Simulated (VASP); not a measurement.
Write the native input for VASP 6.6.1 that does the following.

```yaml
Task: single point
Functional: PBE
Potentials_or_basis: VASP PAW PBE potentials, release 64 (K_sv, Sc_sv, F, Na_pv)
Cutoff: 520 eV
k_mesh: 3 × 3 × 3
Occupations: methfessel-paxton, width 0.15 eV
Spin: no spin polarisation
Dipole_correction: no
Further_INCAR_settings: ALGO = Normal; EDIFF = 1e-06; NBANDS = 46
```

The structure of K2NaScF5 (a cell with a defect) lies in POSCAR:

```
K2NaScF5
1.0
    0.0000000000      4.2513800000      4.2513800000
    4.2513800000      0.0000000000      4.2513800000
    4.2513800000      4.2513800000      0.0000000000
K Sc F Na
2 1 5 1
Direct
    0.2534433525      0.2426767308      0.2612645776
    0.7570878162      0.7434082580      0.7547189383
    0.0113220884     -0.0078286345      0.0073725473
    0.7025594042      0.2820354802     -0.1277389930
    0.2883735399      0.7759594532      0.1989835065
    0.1885452488      0.7524724913      0.7797403431
    0.2453475107      0.2279032926      0.7223650909
    0.7764701109      0.7571333308      0.2869544713
    0.5065278804      0.4948257977      0.5109168082
```

These files were run (other wordings do the same):

INCAR

```
SYSTEM = K2NaScF5
PREC = Accurate ; ENCUT = 520
EDIFF = 1E-6 ; ISMEAR = 1
SIGMA = 0.15 ; LREAL = .FALSE.
LASPH = .TRUE. ; NELM = 80
ALGO = Normal ; ISIF = 2
LWAVE = .FALSE. ; LCHARG = .FALSE.
GGA = PE ; NBANDS = 46
```

KPOINTS

```
regular mesh
0
G
  3 3 3
  0 0 0
```

Potentials or basis: VASP PAW PBE potentials, release 64 (K_sv, Sc_sv, F, Na_pv).

Command:

```sh
$ cat potpaw_PBE.64/K_sv/POTCAR potpaw_PBE.64/Sc_sv/POTCAR potpaw_PBE.64/F/POTCAR potpaw_PBE.64/Na_pv/POTCAR > POTCAR
$ mpirun -np 1 vasp_std > vasp.out
```

Results of the run:

```yaml
Pressure: 2.7 GPa
Largest_force: 0.422 eV/Å
Band_gap_on_the_k_mesh: none (metal or under the smearing width)
```

Caveat: the k mesh is coarse (spacing up to 0.43 Å⁻¹), so the values aren't converged; an odd number of electrons without spin polarisation forces a metal; a magnetic or distorted state may lie lower.

Wall time 3.8 min on 1 thread of Intel(R) Xeon(R) Platinum 8259CL CPU @ 2.50GHz (Skylake/Cascade Lake) (shared host), peak memory 0.37 GiB.
